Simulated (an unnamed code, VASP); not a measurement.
# GaSe: VASP beside the unnamed code, part 2 of 2

One calculation is typed for both programs; each brings its own data sets. How far apart do they land? The cell is taken from a series of runs on this material, whose earlier steps may have relaxed, scaled, displaced or heated it; both programs get it as it stands.

VASP 6.6.1 and the unnamed code.

So far: The structure; VASP: zone-centre phonons, PBEsol with D3(BJ).

### 3. The unnamed code: zone-centre phonons, PBEsol with D3(BJ)

Level of this step: the unnamed code beside VASP: Kohn-Sham DFT, plane waves, PBEsol with D3(BJ) (unnamed code).

The unnamed code runs on its default PAW (the set named soft_2) files.

The same cell, functional and mesh now go to the unnamed code, which takes its cutoff from its data sets.

input.yaml reads:

```yaml
crystal:
  lattice:
    - [1.8548464981, 1.070896125, 7.6962696875]
    - [-1.8548464981, 1.070896125, 7.6962696875]
    - [0.0, -2.1417922499, 7.6962696875]
  atoms:
    - { symbol: Ga, position: [0.9475697991, 0.9475697991, 0.9475697991] }
    - { symbol: Ga, position: [0.0520325611, 0.0520325611, 0.0520325611] }
    - { symbol: Se, position: [0.2300546451, 0.2300546451, 0.2300546451] }
    - { symbol: Se, position: [0.4363429947, 0.4363429947, 0.4363429947] }
kpoints:
  mp_grid: { grid: [9, 9, 9] }
hamiltonian:
  xc: pbesol
  dispersion: d3bj
scf:
  occupations: { method: fixed }
output:
  eigenvalues: true
phonons:
  method: dfpt
```

Command:

```bash
> dft run input.yaml --threads 8 --pin off --max-ram 14336MiB --backend cpu --events-out ev --progress --plain --runs-dir out
```

Numbers of over 12 decimals in the logs are rounded to 6 here.

Log:

```text
Engine: dft, aarch64-unknown-linux-gnu
Pseudopotentials: kind: paw
Pseudopotential: Ga, paw, valence charge 13, recommended cutoff 420 eV (normal), Ga.paw
Pseudopotential: Se, paw, valence charge 16, recommended cutoff 420 eV (normal), Se.paw
Functional definition: PBEsol
  exchange = pbesol_x
  correlation = pbesol_c
Crystal: 4 atoms, lattice volume = 91.725 Å³
Basis set: ecut = 420 eV, 1789 PW (Γ), exchange–correlation on 108×108×108 points (8 copies of the dense FFT grid, shifted against one another)
Bands: 35, of which v1, the nominal top of the filled ones, is band 29 counted from 1 (28 counted from 0)
Symmetry: 6 space group operations
k-points: 205 of 729 (irreducible under 2 space group operations, time reversal used)
Non-local potential: Ga, projectors of the file, l = 0: 2, l = 1: 2, l = 2: 3, l = 3: 1
Non-local potential: Se, projectors of the file, l = 0: 2, l = 1: 2, l = 2: 3, l = 3: 1
PAW form: soft (Blöchl's): semilocal exchange-correlation on the pseudo side does not see the compensation charge
PAW frozen core: Ga, regenerated for the run's functional, and the local potential with it (the file was generated under x = pbe(κ = 0.804, μ = 0.219515), c = pbe(β = 0.066725))
PAW frozen core: Se, regenerated for the run's functional, and the local potential with it (the file was generated under x = pbe(κ = 0.804, μ = 0.219515), c = pbe(β = 0.066725))
PAW one-centre angular grid: Ga, 590 points (default); XC on 64 Gauss nodes
PAW one-centre angular grid: Se, 590 points (default); XC on 64 Gauss nodes
Initial density: superposition of atomic densities (neutral atoms: chi_scale 0, normalization atom), corrected by the library's trained network
Initial wavefunctions: pseudopotential atomic-orbital guess
Functional: x = pbesol(κ = 0.804, μ = 0.123457), c = pbesol(β = 0.046)
SCF iter   1: F=—  HF=-18338.151127 eV  |F-HF|=—  |Δ(HF+E_count)|=         —  Δρ=3.24e-3  dr2=1.44e-2  ethr=1.77e-3  ⟨swp⟩=5.0  Hψ=26009  notcnv=0  defer=806
preconditioner: auto → Resta (q_TF=auto, 2.528 Å⁻¹)  ε∞=3.6  [insulator: Δε(μ)=0.923 eV  Ē_g=14.689 eV  n_scr=30 (ndim 8)  ℏωp=23.9 eV  f_vac=0.059  ε∞_Penn≈3.6]
SCF iter   2: F=—  HF=-18338.147098 eV  |F-HF|=—  |Δ(HF+E_count)|=   4.03e-3  Δρ=1.34e-3  dr2=1.83e-3  ethr=2.49e-5  ⟨swp⟩=3.0  Hψ=14805  notcnv=0  defer=820
SCF iter   3: F=—  HF=-18338.147008 eV  |F-HF|=—  |Δ(HF+E_count)|=   9.00e-5  Δρ=6.36e-4  dr2=4.16e-4  ethr=3.15e-6  ⟨swp⟩=2.4  Hψ=8909  notcnv=0  defer=820
SCF iter   4: F=—  HF=-18338.147065 eV  |F-HF|=—  |Δ(HF+E_count)|=   5.70e-5  Δρ=2.11e-4  dr2=4.25e-5  ethr=7.17e-7  ⟨swp⟩=2.0  Hψ=11245  notcnv=0  defer=820
SCF iter   5: F=—  HF=-18338.147049 eV  |F-HF|=—  |Δ(HF+E_count)|=   1.56e-5  Δρ=7.62e-5  dr2=6.06e-6  ethr=7.32e-8  ⟨swp⟩=2.0  Hψ=10842  notcnv=0  defer=228
SCF iter   6: F=—  HF=-18338.147054 eV  |F-HF|=—  |Δ(HF+E_count)|=   4.63e-6  Δρ=1.46e-5  dr2=2.48e-7  ethr=1.05e-8  ⟨swp⟩=2.0  Hψ=10507  notcnv=0  defer=228
SCF iter   7: F=—  HF=-18338.147082 eV  |F-HF|=—  |Δ(HF+E_count)|=   2.87e-5  Δρ=3.88e-6  dr2=1.98e-8  ethr=4.28e-10  ⟨swp⟩=2.0  Hψ=12892  notcnv=0  defer=228
SCF iter   8: F=—  HF=-18338.147082 eV  |F-HF|=—  |Δ(HF+E_count)|=   1.07e-8  Δρ=1.59e-6  dr2=2.82e-9  ethr=3.41e-11  ⟨swp⟩=2.0  Hψ=12892  notcnv=0  defer=228
SCF iter   9: F=—  HF=-18338.147082 eV  |F-HF|=—  |Δ(HF+E_count)|=   4.24e-9  Δρ=4.91e-7  dr2=2.38e-10  ethr=4.85e-12  ⟨swp⟩=2.0  Hψ=12892  notcnv=0  defer=228
SCF iter  10: F=—  HF=-18338.147082 eV  |F-HF|=—  |Δ(HF+E_count)|=  2.76e-10  Δρ=3.92e-7  dr2=1.10e-10  ethr=1.00e-12  ⟨swp⟩=11.6  Hψ=45610  notcnv=0
SCF iter  11: F=-18338.147082 eV  HF=-18338.147082 eV  |F-HF|=7.28e-12  |Δ(HF+E_count)|=  1.09e-10  Δρ=8.83e-8  dr2=5.93e-12  ethr=1.00e-12  ⟨swp⟩=6.0  Hψ=37281  notcnv=0
SCF 1 converged in 11 iterations: F = -18338.147082 eV  dr2 = 5.93e-12
  greatest PAW one-centre occupation: 1.000 electrons in one spin orbital (limit 2), on the Se atom at site 2 (counted from 0), in its partial waves of l = 2
DFPT response loops at Γ: preconditioner auto → Resta (q_TF=auto, 2.528 Å⁻¹)  ε∞=8.0 (no band partly filled); β = 1.00, the filter's whole step (`scf.mixing.beta` (0.50) is not read by the response loops at its default; to damp them type it under 1.00, their step now; it binds the ground state too); Broyden in place of MSR1
SCF converged after 11 iterations
Free energy (F): -18338.147082 eV
Harris-Foulkes:  -18338.147082 eV  (|F-HF|=7.28e-12)
Internal energy: -18338.147082 eV  (E = F + TS)
E sigma→0 (E₀):  -18338.147082 eV
Fermi energy:    8.194640 eV
--- Per-component energies (eV) ---
  E_band       = -893.914412
  E_kinetic    = 469.948432
  E_local      = -9053.508006  (includes V_loc(G=0)·N_el)
  E_nonlocal   = -334.047170
  E_hartree    = 4361.013357
  E_xc         = -344.489755
  E_vxc        = -313.356705  (∫ρ·V_xc dr)
  E_paw        = -7633.564907  (= ΣΔE_a)
  E_vpaw       = -384.976235  (= ΣTr[D̂ρ^β])
  E_aug_tail   = -0.001400  (compensation charges beyond the density's cutoff)
  E_ewald      = -5806.098376
  E_disp       = -1.142113  (pairwise vdW)
  E_core_change = 3.742857  (= ΣΔE_core)
  E_smearing   = -0.000000  (= −TS)
  E_closure    = -0.000000  (closes the sum)
  Σ components = -18338.147082   (vs F -18338.147082, Δ=0.00e0)
--- Band table (eV; the first three rows and the last of 205) ---
  k-point 0: bands = [... 25 lower, 6.7575, 6.7575, 6.8206, 6.8206, 10.2602, 10.4420, 12.1673, 12.1673, ... 2 higher]
  k-point 1: bands = [... 25 lower, 6.2372, 6.5223, 6.6375, 6.7673, 10.7150, 11.0036, 11.7886, 12.4030, ... 2 higher]
  k-point 2: bands = [... 25 lower, 5.7975, 6.0588, 6.1946, 6.8624, 10.1221, 10.6686, 12.4139, 12.7754, ... 2 higher]
  k-point 204: bands = [... 25 lower, 5.8804, 6.4039, 6.7728, 8.1278, 10.0617, 10.9216, 11.8626, 12.2828, ... 2 higher]
--- Phonons (Γ-DFPT): 8 representative perturbations + reference, on 205 of 729 k-points (Σ response iterations 26) ---
  k mesh reduced under 2 symmetry operations, with k and −k counted as one. Each operation leaves every solved perturbation unchanged. A smaller set is not used because it would not reduce the number of displacements times k-points to solve
  ASR residual: 1.028e-4 → 0.000e0 eV/Å²; symmetrization residual: 4.058e-5 eV/Å²
  pairwise dispersion correction: d3bj (s6 = 1.0, s8 = 2.9491, a1 = 0.4466, a2_bohr = 6.1742), with the weights of each atom's references fixed at the reference crystal's, and the forces and stress that the weights' published response gives there kept as a pressure on the atom's counted neighbours (hamiltonian.dispersion)
  ASR residual per site (eV/Å²): 1.03e-4 4.69e-5 8.85e-5 7.56e-5
  Γ frequencies (cm⁻¹): 0.00 0.00 0.00 56.38 56.38 138.40 212.02 212.02 216.57 216.57 239.20 311.44
  non-analytic LO–TO correction: not included (Born effective charges unavailable; polar crystals: no LO–TO splitting at Γ)
```

It took 2.6 min on 8 threads of Arm Neoverse V2, shared host; peak memory 2.5 GiB.

The column dr2 measures how far the density is from self-consistency, as an energy; F and HF (Harris–Foulkes) agree once it is small.

### 4. Side by side

Known differences besides the potentials themselves: fixed occupations in the unnamed code, narrow Gaussian smearing in VASP; the data sets hold 58 valence electrons in the unnamed code (on its default PAW (the set named soft_2) files) and 38 in VASP; the cutoff is 420 eV in the unnamed code and 500 eV in VASP; the unnamed code makes its cores anew for this functional, VASP keeps those of its PBE data sets; the unnamed code takes the dispersion share of the force constants at frozen C6 weights, VASP differentiates the full forces; VASP uses finite displacements, the unnamed code perturbation theory. Total energies have different zeros and are not compared.

Both answers:

| quantity | unnamed code | VASP | difference |
| --- | --- | --- | --- |
| optical mode 1 to 2 (cm⁻¹) | 56.4 | 56.5 | -0.25 % |
| optical mode 3 (cm⁻¹) | 138.4 | 138.6 | -0.11 % |
| optical mode 4 to 5 (cm⁻¹) | 212.0 | 212.4 | -0.18 % |
| optical mode 6 to 7 (cm⁻¹) | 216.6 | 216.9 | -0.16 % |
| optical mode 8 (cm⁻¹) | 239.2 | 239.6 | -0.15 % |
| optical mode 9 (cm⁻¹) | 311.4 | 311.9 | -0.15 % |

Modes are paired by rising frequency, not by their patterns, so a pair may set unlike modes beside each other; they are those without the splitting of longitudinal modes.

### 5. Results

- r.m.s. difference of the optical zone-centre modes, each program's sorted by frequency (zone-centre phonons, PBEsol with D3(BJ)): 0.32 cm⁻¹

The r.m.s. difference of the optical zone-centre modes, each program's sorted by frequency is 0.32 cm⁻¹ (zone-centre phonons, PBEsol with D3(BJ)). The data sets hold unlike numbers of valence electrons (58 in the unnamed code and 38 in VASP), so part of the differences may come from the potentials. Such differences can come from data sets, numerical settings and the points named under the comparisons, not from the functional's error against experiment.

[Lines on the potential files, build, host, timing and source positions are cut from VASP's logs without a mark.]

[Logs are printed without paths, hosts, clocks, repeated set-up lines and the standing remarks that a program may print on its own settings, such as how far it seeks lower states.]

[Hosts, paths, dates, database ids (printed as entryN), source tags and the programs' standing remarks are cut or masked in the printed files.]

[VASP runs that did not converge can be left out without a line of their own.]
